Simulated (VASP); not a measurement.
# Sn: molecular dynamics with a thermostat

Sn, Fd-3m (no. 227), 8 atoms in the cell. PBE, molecular dynamics; PAW potentials Sn (PBE set).

Ensemble: NVT; Temperature set (K): 1000.

## Input

INCAR:
```
SYSTEM = Sn
GGA      = PE             ! functional
PREC     = Normal         ! precision mode
ENCUT    = 200            ! plane-wave cutoff, eV
EDIFF    = 1E-5           ! SCF threshold, eV
NELMIN   = 4            
NELM     = 60             ! most SCF steps
ALGO     = Fast           ! electronic algorithm
LREAL    = Auto         
LASPH    = .True.         ! aspherical terms in the spheres
ISMEAR   = -1             ! smearing method
SIGMA    = 0.05           ! smearing width, eV
ISYM     = 0            
LWAVE    = .False.        ! write WAVECAR
LCHARG   = .False.        ! write CHGCAR
IBRION   = 0              ! ionic algorithm
NSW      = 80             ! ionic steps
POTIM    = 4.0            ! step
TEBEG    = 1000         
TEEND    = 1000         
ISIF     = 2              ! what is computed and relaxed
MDALGO   = 1            
ANDERSEN_PROB= 0.05         
RANDOM_SEED= 213284 0 0   
KPAR     = 2             
```

KPOINTS:
```
k-points
0
Monkhorst-Pack
  2 2 2
```

POSCAR:
```
Sn
1.0
    6.4666856000      0.0000000000      0.0000000000
    0.0000000000      6.4666856000      0.0000000000
    0.0000000000      0.0000000000      6.4666856000
Sn
8
Direct
    0.2500000000      0.2500000000      0.2500000000
    0.5000000000      0.0000000000      0.5000000000
    0.2500000000      0.7500000000      0.7500000000
    0.5000000000      0.5000000000      0.0000000000
    0.7500000000      0.2500000000      0.7500000000
    0.0000000000      0.0000000000      0.0000000000
    0.7500000000      0.7500000000      0.2500000000
    0.0000000000      0.5000000000      0.5000000000
```

Commands:
```
cat potpaw_PBE.64/Sn/POTCAR > POTCAR
mpirun -np 2 vasp_std > vasp.out
```

## Result

- Mean temperature (K): 790
- Rise of the mean potential energy above the start (meV/atom): 82.4
- Electronic steps per ionic step after the first: 4.4

Course of the run:

| Time (fs) | Temperature (K) | Potential energy less the first (meV/atom) |
|---|---|---|
| 4 | 1000 | 0.0 |
| 28 | 576 | 44.8 |
| 52 | 411 | 77.9 |
| 76 | 698 | 56.2 |
| 100 | 1027 | 46.9 |
| 124 | 647 | 93.1 |
| 148 | 673 | 111.0 |
| 176 | 583 | 125.3 |
| 200 | 632 | 107.7 |
| 224 | 859 | 85.4 |
| 248 | 916 | 78.8 |
| 272 | 690 | 114.7 |
| 296 | 965 | 96.2 |
| 320 | 1291 | 80.7 |

REPORT:
```
MDALGO =   1
         ANDERSEN_PROB =  0.05000000
               SCALING =       0
                 CNEXP =     9.000   14.000
           RANDOM_SEED =            213284                0                0

   original number of atomic DOF:         21
   number of independent constraints:      0
   number of active DOF:                  21

========================================
         MD step No.       1
========================================

  Atomic velocities initialized by STEP_tb

  >Energies
                    E_tot             E_pot             E_kin               EPS                ES
   e_b>   -0.28698555E+02   -0.29603379E+02    0.90482425E+00    0.00000000E+00    0.00000000E+00

  >Temperature
               T_sim     T_inst
   tmprt>   1000.000    999.999

  >Thermostat, num. of collisions:                0

           RANDOM_SEED =            213284              102                0

[... steps left out ...]

========================================
         MD step No.      80
========================================

  >Energies
                    E_tot             E_pot             E_kin               EPS                ES
   e_b>   -0.27790079E+02   -0.28957935E+02    0.11678557E+01    0.00000000E+00    0.00000000E+00

  >Temperature
               T_sim     T_inst
   tmprt>   1000.000   1290.697

  >Thermostat, num. of collisions:                0

           RANDOM_SEED =            213284             5000                0
```

OSZICAR:
```
N       E                     dE             d eps       ncg     rms          rms(c)
DAV:   1     0.697399767765E+02    0.69740E+02   -0.62181E+03   168   0.536E+02
DAV:   2    -0.239713397388E+02   -0.93711E+02   -0.88483E+02   209   0.111E+02
DAV:   3    -0.299580407593E+02   -0.59867E+01   -0.58422E+01   211   0.307E+01
DAV:   4    -0.300780632937E+02   -0.12002E+00   -0.11973E+00   217   0.429E+00
DAV:   5    -0.300799813111E+02   -0.19180E-02   -0.19175E-02   216   0.451E-01    0.695E+00
RMM:   6    -0.297467204666E+02    0.33326E+00   -0.10466E-01   168   0.168E+00    0.425E+00
RMM:   7    -0.295921084886E+02    0.15461E+00   -0.30500E-01   172   0.306E+00    0.249E-01
RMM:   8    -0.296017193614E+02   -0.96109E-02   -0.22398E-02   172   0.906E-01    0.747E-02
RMM:   9    -0.296031822696E+02   -0.14629E-02   -0.45521E-03   172   0.406E-01    0.454E-02
RMM:  10    -0.296033543345E+02   -0.17206E-03   -0.60367E-04   172   0.141E-01    0.943E-03
RMM:  11    -0.296033767888E+02   -0.22454E-04   -0.11806E-04   167   0.649E-02    0.362E-03
RMM:  12    -0.296033791648E+02   -0.23760E-05   -0.21500E-05   116   0.276E-02
[... left out ...]
     77 T=  1236. E= -.27813019E+02 F= -.28930967E+02 E0= -.28929282E+02  EK= 0.11179E+01 SP= 0.00E+00 SK= 0.00E+00
     79 T=  1278. E= -.27789878E+02 F= -.28946176E+02 E0= -.28944015E+02  EK= 0.11563E+01 SP= 0.00E+00 SK= 0.00E+00
[... last step whole ...]
       N       E                     dE             d eps       ncg     rms          rms(c)
DAV:   1    -0.289575850385E+02   -0.11410E-01   -0.34112E-03   240   0.160E+00    0.344E-02
RMM:   2    -0.289579011281E+02   -0.31609E-03   -0.38107E-03   168   0.259E-01    0.146E-02
RMM:   3    -0.289579319491E+02   -0.30821E-04   -0.33403E-04   169   0.903E-02    0.113E-02
RMM:   4    -0.289579349786E+02   -0.30294E-05   -0.68884E-05   157   0.364E-02
     80 T=  1291. E= -.27790079E+02 F= -.28957935E+02 E0= -.28955658E+02  EK= 0.11679E+01 SP= 0.00E+00 SK= 0.00E+00
```

Limits: 320 fs of 8 atoms are too short for converged averages.

VASP 6.6.1 took 268 s on 2 cores (Intel Xeon Platinum 8259CL @ 2.50GHz (Skylake/Cascade Lake)), a shared host.
